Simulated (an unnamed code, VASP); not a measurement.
# Cross-check of WC (Qusongite) between VASP and the unnamed code, part 2 of 2

Wanted: the spread between two codes on one cell, functional and k mesh. The cell is taken from a series of runs on this material, whose earlier steps may have relaxed, scaled, displaced or heated it; both programs get it as it stands.

VASP 6.6.1 and the unnamed code.

So far: Starting point; VASP: zone-centre phonons, LDA.

## (3) the unnamed code: zone-centre phonons, LDA

Level of this step: the unnamed code beside VASP: Kohn-Sham DFT, plane waves, LDA (unnamed code).

The unnamed code runs on its PAW soft_1 files.

The same cell, functional (in two slightly different forms), mesh and smearing now go to the unnamed code, which takes its cutoff from its data sets.

The input, input.yaml:

```yaml
crystal:
  lattice:
    - [2.8839313693, 0.0, 0.0]
    - [-1.4419656847, 2.4975578285, 0.0]
    - [0.0, 0.0, 2.8128253391]
  atoms:
    - { symbol: W, position: [0.0, 0.0, 0.0] }
    - { symbol: C, position: [0.6666666667, 0.3333333333, 0.5] }
kpoints:
  mp_grid: { grid: [18, 18, 16] }
hamiltonian:
  xc: lda
  pseudopotentials: { kind: paw, paw: { folder: soft_1 }, xc_functional: pbe }
scf:
  occupations: { method: methfessel_paxton, width: 0.2 }
  lower_state_search: "off"
output:
  eigenvalues: true
phonons:
  method: dfpt
  qmesh: [3, 3, 4]
  temperatures: { t_max: 1000, t_step: 50 }
  qpath:
    path:
      - [[0.0, 0.0, 0.0], [0.5, 0.0, 0.0], [0.33333333, 0.33333333, 0.0], [0.0, 0.0, 0.0], [0.0, 0.0, 0.5], [0.5, 0.0, 0.5], [0.33333333, 0.33333333, 0.5], [0.0, 0.0, 0.5]]
      - [[0.5, 0.0, 0.5], [0.5, 0.0, 0.0]]
      - [[0.33333333, 0.33333333, 0.0], [0.33333333, 0.33333333, 0.5]]
    npoints: 10
```

Launch:

```console
dft run input.yaml --threads 18 --pin off --max-ram 92160MiB --backend cuda --events-out ev --progress --plain --runs-dir out --max-vram 78GiB
```

Numbers of over 12 decimals in the logs are rounded to 6 here.

The log of the run:

```text
Warning: phonons: the dynamical matrix that this run interpolates holds no multipole term above the dipole-dipole one, and a site of this crystal is no centre of inversion, so its interpolated transverse optical and acoustic branches and sound speeds can stay off near Gamma, and the density of states and the thermodynamics with them. What a run solves at a wave vector of phonons.qpoints, Gamma apart, where the deck admits one, is free of this, and under fd what a larger phonons.supercell samples
Engine: dft, aarch64-unknown-linux-gnu
Pseudopotentials: kind: paw
Pseudopotential: W, paw, valence charge 14, recommended cutoff 420 eV (normal), soft_1/W.paw
Pseudopotential: C, paw, valence charge 4, recommended cutoff 420 eV (normal), soft_1/C.paw
Functional definition: SPW92
  exchange = slater_x
  correlation = pw_c
[...]
Crystal: 2 atoms, lattice volume = 20.260 Å³
Basis set: ecut = 420 eV, 405 PW (Γ), exchange–correlation on 40×40×40 points (8 copies of the dense FFT grid, shifted against one another)
Bands: 13, of which v1, the nominal top of the filled ones, is band 9 counted from 1 (8 counted from 0)
Symmetry: 12 space group operations
k-points: 333 of 5184 (time reversal used)
Non-local potential: W, projectors of the file, l = 0: 3, l = 1: 2, l = 2: 2, l = 3: 1
Non-local potential: C, projectors of the file, l = 0: 2, l = 1: 2, l = 2: 1
PAW form: soft (Blöchl's): semilocal exchange-correlation on the pseudo side does not see the compensation charge
PAW frozen core: W, regenerated for the run's functional, and the local potential with it (the file was generated under x = pbe(κ = 0.804, μ = 0.219515), c = pbe(β = 0.066725))
PAW frozen core: C, regenerated for the run's functional, and the local potential with it (the file was generated under x = pbe(κ = 0.804, μ = 0.219515), c = pbe(β = 0.066725))
PAW one-centre angular grid: W, 590 points (default); XC on 64 Gauss nodes
PAW one-centre angular grid: C, 110 points (default); XC on 64 Gauss nodes
Initial density: superposition of atomic densities (chi_scale 0.1, normalization cell, long waves kept (reshape's long-wave potential 0.00 eV rms))
Initial wavefunctions: pseudopotential atomic-orbital guess
[...]
Functional: x = slater, c = lda
SCF iter   1: F=—  HF=-10375.427652 eV  |F-HF|=—  |Δ(HF+E_count)|=         —  Δρ=1.34e-1  dr2=4.85e0  ethr=3.10e-3  ⟨swp⟩=5.0  Hψ=22092  notcnv=0
preconditioner: auto → none  [metal: Δε(μ)=0.041 eV  Ē_g=10.939 eV  σ=0.200 eV  W_gap=0.17  n_scr=8 (ndim 8)  ℏωp=26.1 eV  f_vac=0.000  D(μ)=0.20/eV (n_scr^D=0)  sad-step TF]
SCF iter   2: F=—  HF=-10374.813123 eV  |F-HF|=—  |Δ(HF+E_count)|=   6.15e-1  S|Δr|=    0.00e0  Δρ=9.41e-2  dr2=2.45e0  ethr=3.10e-3  ⟨swp⟩=2.0  Hψ=8243  notcnv=0
[...]
SCF iter   9: F=-10374.179924 eV  HF=-10374.179924 eV  |F-HF|=1.82e-12  |Δ(HF+E_count)|=  3.64e-12  S|Δr|=    0.00e0  Δρ=6.31e-8  dr2=2.62e-13  ethr=1.00e-12  ⟨swp⟩=5.1  Hψ=16520  notcnv=0
SCF 1 converged in 9 iterations: F = -10374.179924 eV  dr2 = 2.62e-13
  greatest PAW one-centre occupation: 0.999 electrons in one spin orbital (limit 2), on the W atom at site 0 (counted from 0), in its partial waves of l = 0
[...]
iter 1 solved again at ethr=1.97e-9 eV; its pass at ethr=3.10e-3 eV (dr2=3.55e-7 eV) is discarded
SCF iter   1: F=—  HF=-10374.179924 eV  |F-HF|=—  |Δ(HF+E_count)|=         —  Δρ=1.56e-7  dr2=3.69e-12  ethr=1.97e-9  ⟨swp⟩=3.5  Hψ=36431  notcnv=0
preconditioner: auto → none  [metal: Δε(μ)=0.033 eV  Ē_g=10.269 eV  σ=0.200 eV  W_gap=0.14  n_scr=8 (ndim 8)  ℏωp=26.1 eV  f_vac=0.000  D(μ)=0.32/eV (n_scr^D=0)]
SCF iter   2: F=-10374.179924 eV  HF=-10374.179924 eV  |F-HF|=1.82e-12  |Δ(HF+E_count)|=   3.15e-9  S|Δr|=    0.00e0  Δρ=1.04e-7  dr2=1.33e-12  ethr=1.00e-12  ⟨swp⟩=5.6  Hψ=16770  notcnv=0
SCF 2 converged in 2 iterations: F = -10374.179924 eV  dr2 = 1.33e-12
phonons: the bands overlap, so this run is a metal and interpolates without the dipole-dipole term. If the crystal is really an insulator or semiconductor, its LO-TO splitting is missing
[...]
NSCF: frozen V_eff on 333 k-points, pencils in batches of 32, up to order 52
[...]
NSCF: frozen V_eff on 333 k-points
[...]
DFPT response loops at q = (0, 0, 0) (fractional): preconditioner auto → Kerker (q_TF=auto, 2.675 Å⁻¹) (partly filled bands, converged f_vac=0.000); β = 1.00, the filter's whole step (`scf.mixing.beta` (0.50) is not read by the response loops under this deck's `scf.mixing.preconditioner`; to damp them name `kerker` or `kerker_dos`, under which they read `scf.mixing.beta`, and type it under 1.00, their step now; both keys bind the ground state too); Anderson in place of MSR1; while a model of the screening serves, it and β = 1 on shorter waves in the place of filter and β
[...]
NSCF: frozen V_eff on 333 k-points
[...]
DFPT response loops at q = (0, 0, 0.25) (fractional): mixed as the last ones told, above
[...]
DFPT response loops at q = (0, 0, -0.5) (fractional): mixed as the last ones told, above
[...]
DFPT response loops at q = (0, 0.333333, 0) (fractional): mixed as the last ones told, above
[...]
DFPT response loops at q = (0, 0.333333, 0.25) (fractional): mixed as the last ones told, above
[...]
DFPT response loops at q = (0, 0.333333, -0.5) (fractional): mixed as the last ones told, above
[...]
DFPT response loops at q = (0.333333, 0.333333, 0) (fractional): mixed as the last ones told, above
[...]
DFPT response loops at q = (0.333333, 0.333333, 0.25) (fractional): mixed as the last ones told, above
[...]
DFPT response loops at q = (0.333333, 0.333333, -0.5) (fractional): mixed as the last ones told, above
SCF converged after 9 iterations
Stability not checked: this state was not tested for a lower state beside it, because cold or Methfessel-Paxton smearing, or corrected tetrahedra, fill the levels in a way that the test cannot read (fill_not_monotonic; see scf.lower_state_search)
Free energy (F): -10374.179924 eV
Harris-Foulkes:  -10374.179924 eV  (|F-HF|=1.82e-12)
Internal energy: -10374.179749 eV  (E = F + TS)
E sigma→0 (E₀):  -10374.179880 eV
Entropy (-TS):   -0.000175 eV (-0.087 meV/atom)
Fermi energy:    20.680733 eV
--- Per-component energies (eV) ---
  E_band       = -56.700365
  E_kinetic    = 512.006313
  E_local      = -591.850040  (includes V_loc(G=0)·N_el)
  E_nonlocal   = 4.008639
  E_hartree    = 243.257451
  E_xc         = -314.492322
  E_vxc        = -291.733573  (∫ρ·V_xc dr)
  E_paw        = -8416.782758  (= ΣΔE_a)
  E_vpaw       = -175.646757  (= ΣTr[D̂ρ^β])
  E_aug_tail   = 0.000159  (compensation charges beyond the density's cutoff)
  E_ewald      = -1810.673274
  E_core_change = 0.346082  (= ΣΔE_core)
  E_smearing   = -0.000175  (= −TS)
  E_closure    = 0.000000  (closes the sum)
  Σ components = -10374.179924   (vs F -10374.179924, Δ=0.00e0)
--- Band table (eV; the first three rows and the last of 333) ---
  k-point 0: bands = [... 5 lower, 16.2229, 17.2289, 17.2289, 20.7962, 23.9731, 23.9731, 26.4016, 26.4016]
  k-point 1: bands = [... 5 lower, 16.1866, 17.2736, 17.2736, 20.7767, 23.6097, 23.6097, 26.6265, 26.6265]
  k-point 2: bands = [... 5 lower, 16.0270, 17.4045, 17.4045, 20.8066, 22.8479, 22.8479, 26.9450, 26.9450]
  k-point 332: bands = [... 5 lower, 13.2549, 15.2171, 19.1347, 20.0201, 25.2015, 27.3605, 28.4841, 30.0393]
--- Phonons (Γ-DFPT): 4 representative perturbations + reference (Σ response iterations 12) ---
  ASR residual: 4.639e-5 → 0.000e0 eV/Å²; symmetrization residual: 1.087e-9 eV/Å²
  ASR residual per site (eV/Å²): 4.64e-5 7.16e-6
  Γ frequencies (cm⁻¹): 0.00 0.00 0.00 601.32 626.62 626.62
--- Phonons (arbitrary-q DFPT): 9 irreducible q on the 3×3×4 mesh ---
  q = [0.0000, 0.0000, 0.0000] (star 1, of the zone-centre solve; hermiticity 6.68e-11, symmetrization 3.34e-11): 0.00 0.00 0.00 601.32 626.62 626.62
  q = [0.0000, 0.0000, 0.2500] (star 2, 4 solved perturbations in 3488 linear systems a pass and spin channel, the states on 592 of 5184 k-point pairs; hermiticity 2.55e-10, symmetrization 1.27e-10): 126.05 126.05 211.48 591.08 591.08 721.37
  q = [0.0000, 0.0000, -0.5000] (star 1, 4 solved perturbations in 1962 linear systems a pass and spin channel, the states on 333 of 5184 k-point pairs; hermiticity 1.74e-10, symmetrization 8.72e-11): 180.87 180.87 290.32 558.40 558.40 768.27
  q = [0.0000, 0.3333, 0.0000] (star 6, 6 solved perturbations in 9234 linear systems a pass and spin channel, the states on 1539 of 5184 k-point pairs; hermiticity 4.68e-10, symmetrization 1.60e-12): 150.65 167.97 242.52 616.71 645.17 697.08
  q = [0.0000, 0.3333, 0.2500] (star 12, 6 solved perturbations in 16416 linear systems a pass and spin channel, the states on 2736 of 5184 k-point pairs; hermiticity 4.94e-10, symmetrization 1.28e-12): 182.70 208.55 246.29 617.89 647.39 710.91
  q = [0.0000, 0.3333, -0.5000] (star 6, 6 solved perturbations in 9234 linear systems a pass and spin channel, the states on 1539 of 5184 k-point pairs; hermiticity 4.02e-10, symmetrization 8.50e-13): 209.26 225.31 261.15 624.29 655.60 724.56
  q = [0.3333, 0.3333, 0.0000] (star 2, 4 solved perturbations in 3402 linear systems a pass and spin channel, the states on 576 of 5184 k-point pairs; hermiticity 2.53e-10, symmetrization 1.27e-10): 201.93 224.82 246.67 622.67 663.21 687.54
  q = [0.3333, 0.3333, 0.2500] (star 4, 4 solved perturbations in 6048 linear systems a pass and spin channel, the states on 1024 of 5184 k-point pairs; hermiticity 2.59e-10, symmetrization 1.30e-10): 223.90 229.61 234.05 664.63 666.15 669.74
  q = [0.3333, 0.3333, -0.5000] (star 2, 4 solved perturbations in 3402 linear systems a pass and spin channel, the states on 576 of 5184 k-point pairs; hermiticity 2.08e-10, symmetrization 1.04e-10): 223.32 223.50 250.43 670.49 677.94 697.31
  sum rule: each row above includes the acoustic sum rule's correction from the zone centre's row sums; it moved no ω² by more than (0.40 cm⁻¹)²
  mesh force constants: q→R imaginary residual 0.00e0; ASR residual 4.639e-5 → 0.000e0 eV/Å²; symmetrization residual 1.421e-14 eV/Å²
  interpolated dispersion: 93 rows × 6 modes
  density of states and harmonic sums: on the 27×27×24 q-mesh, interpolated from the force constants of a 3×3×4 supercell (no non-analytic term)
  largest difference from the sums on the solved wave vectors: F 1.63e-2 eV, S 2.34e-5 and C_V 7.17e-6 eV/K
  zero-point energy: 0.161064 eV/cell   skipped modes (ω ≤ 0): 3   left out of the sums: 2.86e-5 of the cell's modes: C_V's classical limit lies that fraction below 3 k_B per atom; for a crystal, a wire or a layer, F and S can be off by more, and a phonons.interpolated_qmesh denser along its periods is the remedy for the sampling
```

The job ended after 6.5 s (1 × NVIDIA GB200 (shared by up to 2 runs) with 18 threads of Arm Neoverse V2, shared host; peak memory 1.9 GiB).

In the SCF lines HF is the Harris–Foulkes energy and dr2 the Hartree energy of the density residual, in eV; the loop may stop once dr2 is under the threshold and the program's other checks hold. Hψ counts applications of the Hamiltonian.

## (4) Differences

Known differences besides the potentials themselves: the two LDA forms differ slightly; VASP's run holds the zone centre alone; the data sets hold 18 valence electrons in the unnamed code (on its PAW soft_1 files) and 10 in VASP; the cutoff is 420 eV in the unnamed code and 600 eV in VASP; VASP's log shows a relativistic correction to its local exchange, the unnamed code's none. Total energies have different zeros and are not compared.

Both answers:

```
                  quantity  unnamed  VASP  difference
     optical mode 1 (cm⁻¹)   601.3  608.5     -1.18 %
optical mode 2 to 3 (cm⁻¹)   626.6  634.2     -1.19 %
```

Modes are paired by rising frequency, not by their patterns, so a pair may set unlike modes beside each other; they are those without the splitting of longitudinal modes.

## (5) Results

```yaml
r_m_s_difference_of_the_optical_zone_centre_modes_each_program_s_sorted_by_frequency_zone_centre_phonons_lda: 7.4 cm⁻¹
difference_in_optical_mode_2_to_3_zone_centre_phonons_lda: -1.2 %
```

**Reading.** The r.m.s. difference of the optical zone-centre modes, each program's sorted by frequency is 7.4 cm⁻¹ (zone-centre phonons, LDA). The data sets hold unlike numbers of valence electrons (18 in the unnamed code and 10 in VASP), so part of the differences may come from the potentials. Among the rows given in per cent, the largest difference of the zone-centre phonons, LDA pair is in optical mode 2 to 3, -1.2 %. Such differences can come from data sets, numerical settings and the points named under the comparisons, not from the functional's error against experiment.

[Lines on the potential files, build, host, timing and source positions are cut from VASP's logs without a mark.]

[Logs are printed without paths, hosts, clocks, repeated set-up lines and the standing remarks that a program may print on its own settings, such as how far it seeks lower states.]

[Hosts, paths, dates, database ids (printed as entryN), source tags and the programs' standing remarks are cut or masked in the printed files.]

[VASP runs that did not converge can be left out without a line of their own.]
